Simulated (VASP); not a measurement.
# MnO in VASP: notebook

The runs below take MnO through single point, relaxation of cell and atoms, with BLYP.

Program: VASP 6.6.1. These are calculated values, not measurements. Logs are shortened: lines on timing, memory, paths and dates and some standing lists are left out, and cuts for length are marked.

### Step 1. The cell of the first run

Symmetry: R-3m, No. 166, trigonal system. Conventional cell: a = 3.209 Å, b = 3.209 Å, c = 7.581 Å, α = 90.00°, β = 90.00°, γ = 120.00°. Within 3.0 Å of Mn (site symmetry -3m) lie 6 O at 2.24 Å. O (site symmetry -3m) has 6 Mn at 2.24 Å within 3.0 Å.

### Step 2. Single point, BLYP, collinear spin, antiferromagnetic start

Contents of INCAR:

```
AGGAC = 1.0 ; AGGAX = 1.0
ALDAC = 0.0 ; ALDAX = 1.0
ALGO = Normal ; EDIFF = 1E-6
ENCUT = 520 ; GGA = B5
ISIF = 2 ; ISMEAR = 0
ISPIN = 2 ; LASPH = True
LCHARG = True ; LELF = True
LMAXMIX = 4 ; LORBIT = 11
LREAL = False ; LVHAR = True
LWAVE = False ; MAGMOM = 4 -4 0 0
NBANDS = 31 ; NELM = 150
PREC = Accurate ; SIGMA = 0.02
```

Contents of KPOINTS:

```
k-points
0
Gamma
  9 9 9
```

Contents of POSCAR:

```
MnO
1.0
    2.1614282085      4.4307227826      2.1614282085
    4.4307227826      2.1614282085      2.1614282085
    4.4307227826      4.4307227826     -0.1078663657
Mn O
2 2
Direct
    0.0000000000      0.0000000000      0.0000000000
    0.0000000000      0.0000000000      0.5000000000
    0.5000000000      0.5000000000      0.7500000000
    0.5000000000      0.5000000000      0.2500000000
```

Potentials or basis: VASP PAW PBE potentials, release 64 (Mn_pv, O).

On the command line:

```sh
cat potpaw_PBE.64/Mn_pv/POTCAR potpaw_PBE.64/O/POTCAR > POTCAR
mpirun -np 1 vasp_std > vasp.out
```

OUTCAR:

```text
EDIFF = 1E-6
   ENCUT = 520
   GGA = B5
   ISIF = 2
   ISMEAR = 0
   ISPIN = 2
   LASPH = True
   LORBIT = 11
   LREAL = False
   NELM = 150
   PREC = Accurate

 ion  position               nearest neighbor table
   1  0.000  0.000  0.000-   3 2.24   4 2.24   3 2.24   4 2.24   4 2.24   3 2.24   2 3.13   2 3.13
                             2 3.13   2 3.13   2 3.13   2 3.13
   2  0.000  0.000  0.500-   3 2.24   4 2.24   3 2.24   4 2.24   3 2.24   4 2.24   1 3.13   1 3.13
                             1 3.13   1 3.13   1 3.13   1 3.13
   3  0.500  0.500  0.750-   1 2.24   2 2.24   1 2.24   2 2.24   1 2.24   2 2.24
   4  0.500  0.500  0.250-   1 2.24   2 2.24   1 2.24   2 2.24   2 2.24   1 2.24

  LATTYP: Found a trigonal (rhomboedric) cell.
 ALAT       =     5.3828290125
 COS(alpha) =     0.8222700657

  Lattice vectors:

 A1 = (   2.1614282085,   2.1614282085,   4.4307227827)
 A2 = (   4.4307227826,   2.1614282085,   2.1614282085)
 A3 = (   2.1614282085,   4.4307227826,   2.1614282085)

Analysis of symmetry for initial positions (statically):
=====================================================================
 Subroutine PRICEL returns following result:

  LATTYP: Found a trigonal (rhomboedric) cell.
 ALAT       =     3.1334583094
 COS(alpha) =     0.4755139907
[... 12 lines left out ...]
 Subroutine GETGRP returns: Found 12 space group operations
 (whereof 12 operations were pure point group operations)
 out of a pool of 12 trial point group operations.

The static configuration has the point symmetry D_3d.

Analysis of symmetry for dynamics (positions and initial velocities):
=====================================================================
 Subroutine PRICEL returns following result:

  LATTYP: Found a trigonal (rhomboedric) cell.
 ALAT       =     3.1334583094
 COS(alpha) =     0.4755139907
[... 12 lines left out ...]
 Subroutine GETGRP returns: Found 12 space group operations
 (whereof 12 operations were pure point group operations)
 out of a pool of 12 trial point group operations.

The dynamic configuration has the point symmetry D_3d.

Analysis of structural, dynamic, and magnetic symmetry:
=====================================================================
 Subroutine PRICEL returns following result:

  LATTYP: Found a trigonal (rhomboedric) cell.
 ALAT       =     3.1334583094
 COS(alpha) =     0.4755139907
[... 12 lines left out ...]
 Subroutine GETGRP returns: Found 12 space group operations
 (whereof 12 operations were pure point group operations)
 out of a pool of 12 trial point group operations.

The overall configuration has the point symmetry D_3d.

 Subroutine INISYM returns: Found 12 space group operations
 (whereof 12 operations are pure point group operations),
 and found     2 'primitive' translations

----------------------------------------------------------------------------------------

                                     Primitive cell

  volume of cell :      22.5391

  direct lattice vectors                    reciprocal lattice vectors
    -0.053933183  2.215361391  2.215361391    -0.217617727  0.223047848  0.223047848
     2.215361391 -0.053933183  2.215361391     0.223047848 -0.217617727  0.223047848
     2.215361391  2.215361391 -0.053933183     0.223047848  0.223047848 -0.217617727

  length of vectors
     3.133458309  3.133458309  3.133458309     0.383220773  0.383220773  0.383220773

  position of ions in fractional coordinates (direct lattice)
     0.000000000  0.000000000  0.000000000
     0.500000000  0.500000000  0.500000000

  ion indices of the primitive-cell ions
   primitive index   ion index
                 1           1
                 2           3

----------------------------------------------------------------------------------------

 KPOINTS: k-points

Automatic generation of k-mesh.
 Grid dimensions read from file:
 generate k-points for:    9    9    9

 Generating k-lattice:

  Cartesian coordinates                     Fractional coordinates (reciprocal lattice)
    -0.024179747  0.024783094  0.024783094     0.111111111  0.000000000  0.000000000
     0.024783094 -0.024179747  0.024783094     0.000000000  0.111111111  0.000000000
     0.012089874  0.012089874 -0.036872968    -0.000000000 -0.000000000  0.111111111

  Length of vectors
     0.042580086  0.042580086  0.040644137

  Shift w.r.t. Gamma in fractional coordinates (k-lattice)
     0.000000000  0.000000000  0.000000000

 Subroutine IBZKPT returns following result:
 ===========================================

 Found     85 irreducible k-points:

 Following reciprocal coordinates:
            Coordinates               Weight
  0.000000  0.000000  0.000000      1.000000
  0.111111  0.000000  0.000000      6.000000
  0.222222  0.000000 -0.000000      6.000000
  0.333333 -0.000000 -0.000000      6.000000
  0.444444  0.000000 -0.000000      6.000000
  0.111111  0.111111  0.000000      6.000000
[... 16 lines left out ...]
 -0.333333  0.333333  0.000000      6.000000
  0.444444  0.444444  0.000000      6.000000
 [... further k-points ...]
   k-points           NKPTS =     85   k-points in BZ     NKDIM =     85   number of bands    NBANDS=     31
   number of dos      NEDOS =    301   number of ions     NIONS =      4
   total plane-waves  NPLWV =  76800
   dimension x,y,z NGX =    40 NGY =   40 NGZ =   48
   dimension x,y,z NGXF=    80 NGYF=   80 NGZF=   96
   ions per type =               2   2
   NGX,Y,Z   is equivalent  to a cutoff of  12.35, 12.35, 12.73 a.u.
   NGXF,Y,Z  is equivalent  to a cutoff of  24.71, 24.71, 25.47 a.u.
 SYSTEM =  unknown system
   PREC   = accura    normal or accurate (medium, high low for compatibility)
   ISTART =      0    job   : 0-new  1-cont  2-samecut
   ICHARG =      2    charge: 1-file 2-atom 10-const
   ISPIN  =      2    spin polarized calculation?
   LNONCOLLINEAR =      F non collinear calculations
   LSORBIT =      F    spin-orbit coupling
   LASPH  =      T    aspherical Exc in radial PAW
   ENCUT  =  520.0 eV  38.22 Ry    6.18 a.u.  10.01 10.01 11.65*2*pi/ulx,y,z
   NELM   =    150;   NELMIN=  2; NELMDL= -5     # of ELM steps
   EDIFF  = 0.1E-05   stopping-criterion for ELM
   LREAL  =      F    real-space projection
   EDIFFG = 0.1E-04   stopping-criterion for IOM
   NSW    =      0    number of steps for IOM
   IBRION =     -1    ionic relax: 0-MD 1-quasi-New 2-CG
   NFREE  =      0    steps in history (QN), initial steepest desc. (CG)
   ISIF   =      2    stress and relaxation
   ISYM   =      2    0-nonsym 1-usesym 2-fastsym
   POTIM  = 0.5000    time-step for ionic-motion
   TEBEG  =    0.0;   TEEND  =   0.0 temperature during run
   PSTRESS=    0.0 pullay stress
   NELECT =      38.0000    total number of electrons
   NUPDOWN=      -1.0000    fix difference up-down
   EMIN   =  10.00;   EMAX   =-10.00  energy-range for DOS
   EFERMI =   0.00;   METHOD = LEGACY
   ISMEAR =     0;   SIGMA  =   0.02  broadening in eV -4-tet -1-fermi 0-gaus
   EFERMI_NEDOS =   21; number of points for ismear=-14 and -15
   IALGO  =     38    algorithm
   IMIX   =      4    mixing-type and parameters
     AMIX     =   0.40;   BMIX     =  1.00
     AMIX_MAG =   1.60;   BMIX_MAG =  1.00
  volume/ion in A,a.u.               =      11.27        76.05
  Fermi-wavevector in a.u.,A,eV,Ry     =   1.546489  2.922441 32.540086  2.391629
  Thomas-Fermi vector in A             =   2.651718
   LORBIT       =     11    0 simple, 1 ext, 2 COOP (PROOUT), +10 PAW based schemes
   GGA     = B5    functional components
   LHFCALC =     F    Hartree Fock is set to
   AEXX    =    0.0000 exact exchange contribution
   IVDW    =     0    specifies the selected vdW correction
   LEPSILON=     F    determine dielectric tensor
   LRPA    =     F    only Hartree local field effects (RPA)
 spin polarized calculation
 Gauss-broadening in eV      SIGMA  =   0.02
  energy-cutoff  :      520.00
  volume of cell :       45.08
 maximum number of plane-waves:      1230
   NGX = 19   NGY = 19   NGZ = 23

 number of electron      38.0000017 magnetization       0.0000000

 number of electron      38.0000017 magnetization      -0.0000000

 Free energy of the ion-electron system (eV)
  ---------------------------------------------------
  ext. energy  EPLUGINS =         0.00000000
  ---------------------------------------------------
  free energy    TOTEN  =       -30.93000473 eV

  energy without entropy =      -30.93000473  energy(sigma->0) =      -30.93000473

 E-fermi :   6.9048     XC(G=0): -11.1858

 val. band max:        6.7892722314   @ k =   0.4444   0.4444   0.4444
 cond. band min:       7.8550928867   @ k =   0.0000   0.0000   0.0000
 fundamental gap:      1.0658206553
 Fermi energy:         6.9047749507

 spin component 1

 k-point     1 :       0.0000    0.0000    0.0000
  band No.  band energies     occupation
      1     -42.6723      1.00000
      2     -42.6174      1.00000
      3     -42.6174      1.00000
      4     -38.1442      1.00000
      5     -38.0985      1.00000
      6     -38.0985      1.00000
[... 805 lines left out ...]
     30      20.0409      0.00000
     31      20.2531      0.00000

 [... further k-points ...]

 spin component 2

 k-point     1 :       0.0000    0.0000    0.0000
  band No.  band energies     occupation
      1     -42.6723      1.00000
      2     -42.6174      1.00000
      3     -42.6174      1.00000
      4     -38.1442      1.00000
      5     -38.0985      1.00000
      6     -38.0985      1.00000
[... 805 lines left out ...]
     30      20.0409      0.00000
     31      20.2531      0.00000

 [... further k-points ...]

------------------------ aborting loop because EDIFF is reached ----------------------------------------

  FORCE on cell =-STRESS in cart. coord.  units (eV):
  Direction    XX          YY          ZZ          XY          YZ          ZX
  --------------------------------------------------------------------------------------
  -------------------------------------------------------------------------------------
  Total        0.0359986      0.0359986      0.0359986      0.0106572      0.0106572      0.0106572
  in kB        1.2794648      1.2794648      1.2794648      0.3787807      0.3787807      0.3787807
  external PRESSURE =       1.2794648 kB  Pullay stress =       0.0000000 kB

 VOLUME and BASIS-vectors are now :
 -----------------------------------------------------------------------------
  energy-cutoff  :      520.00
  volume of cell :       45.08
      direct lattice vectors                 reciprocal lattice vectors
     2.161428208  4.430722783  2.161428208    -0.217617727  0.223047848  0.223047848
     4.430722783  2.161428208  2.161428208     0.223047848 -0.217617727  0.223047848
     4.430722783  4.430722783 -0.107866366     0.108808864  0.108808864 -0.331856712

 POSITION                                       TOTAL-FORCE (eV/Angst)
 -----------------------------------------------------------------------------------
      0.00000      0.00000      0.00000         0.000000     -0.000000     -0.000000
      2.21536      2.21536     -0.05393         0.000000      0.000000      0.000000
      6.61912      6.61912      2.08053        -0.000000      0.000000     -0.000000
      4.40376      4.40376      2.13446        -0.000000     -0.000000      0.000000
 -----------------------------------------------------------------------------------
    total drift:                                0.000000      0.000000     -0.000000

  FREE ENERGIE OF THE ION-ELECTRON SYSTEM (eV)
  ---------------------------------------------------
  free  energy   TOTEN  =       -30.9300047318 eV

  energy  without entropy=      -30.9300047318  energy(sigma->0) =      -30.93000473

 total charge

# of ion       s       p       d       tot
------------------------------------------
    1        0.195   6.166   4.998  11.359
    2        0.195   6.166   4.998  11.359
    3        1.553   3.424   0.000   4.977
    4        1.553   3.424   0.000   4.977
--------------------------------------------------
tot          3.497  19.180   9.996  32.673

 magnetization (x)

# of ion       s       p       d       tot
------------------------------------------
    1        0.010   0.009   4.296   4.316
    2       -0.010  -0.009  -4.296  -4.316
    3        0.000   0.000   0.000   0.000
    4        0.000   0.000   0.000   0.000
--------------------------------------------------
tot         -0.000   0.000   0.000  -0.000
```

Run time: 7.2 min. Hardware: 1 thread of Intel Xeon Platinum 8488C (Sapphire Rapids), shared host; peak memory 0.41 GiB.

Results:

* Free energy: -30.9300 eV
* Pressure: 0.1 GPa
* Band gap on the k mesh: 1.07 eV
* Net moment: 0.00 μB per cell
* Site moments: Mn +4.32, -4.32; O +0.00 μB
* Valence electrons inside the program's atomic spheres: Mn 11.36; O 4.98

Levels at points of the mesh, in eV from the valence-band top:
Spin up:
```tsv
k point	band 17	band 18	band 19	band 20	band 21	band 22
(0.00, 0.00, 0.00)	-1.70	-0.65	-0.65	1.07	2.02	2.02
```
Spin down:
```csv
k point,band 17,band 18,band 19,band 20,band 21,band 22
"(0.00, 0.00, 0.00)",-1.70,-0.65,-0.65,1.07,2.02,2.02
```

Caveat: the PAW data sets were made with another functional, which shifts forces and pressure a little.

(Part 1 of 2 ends here.)
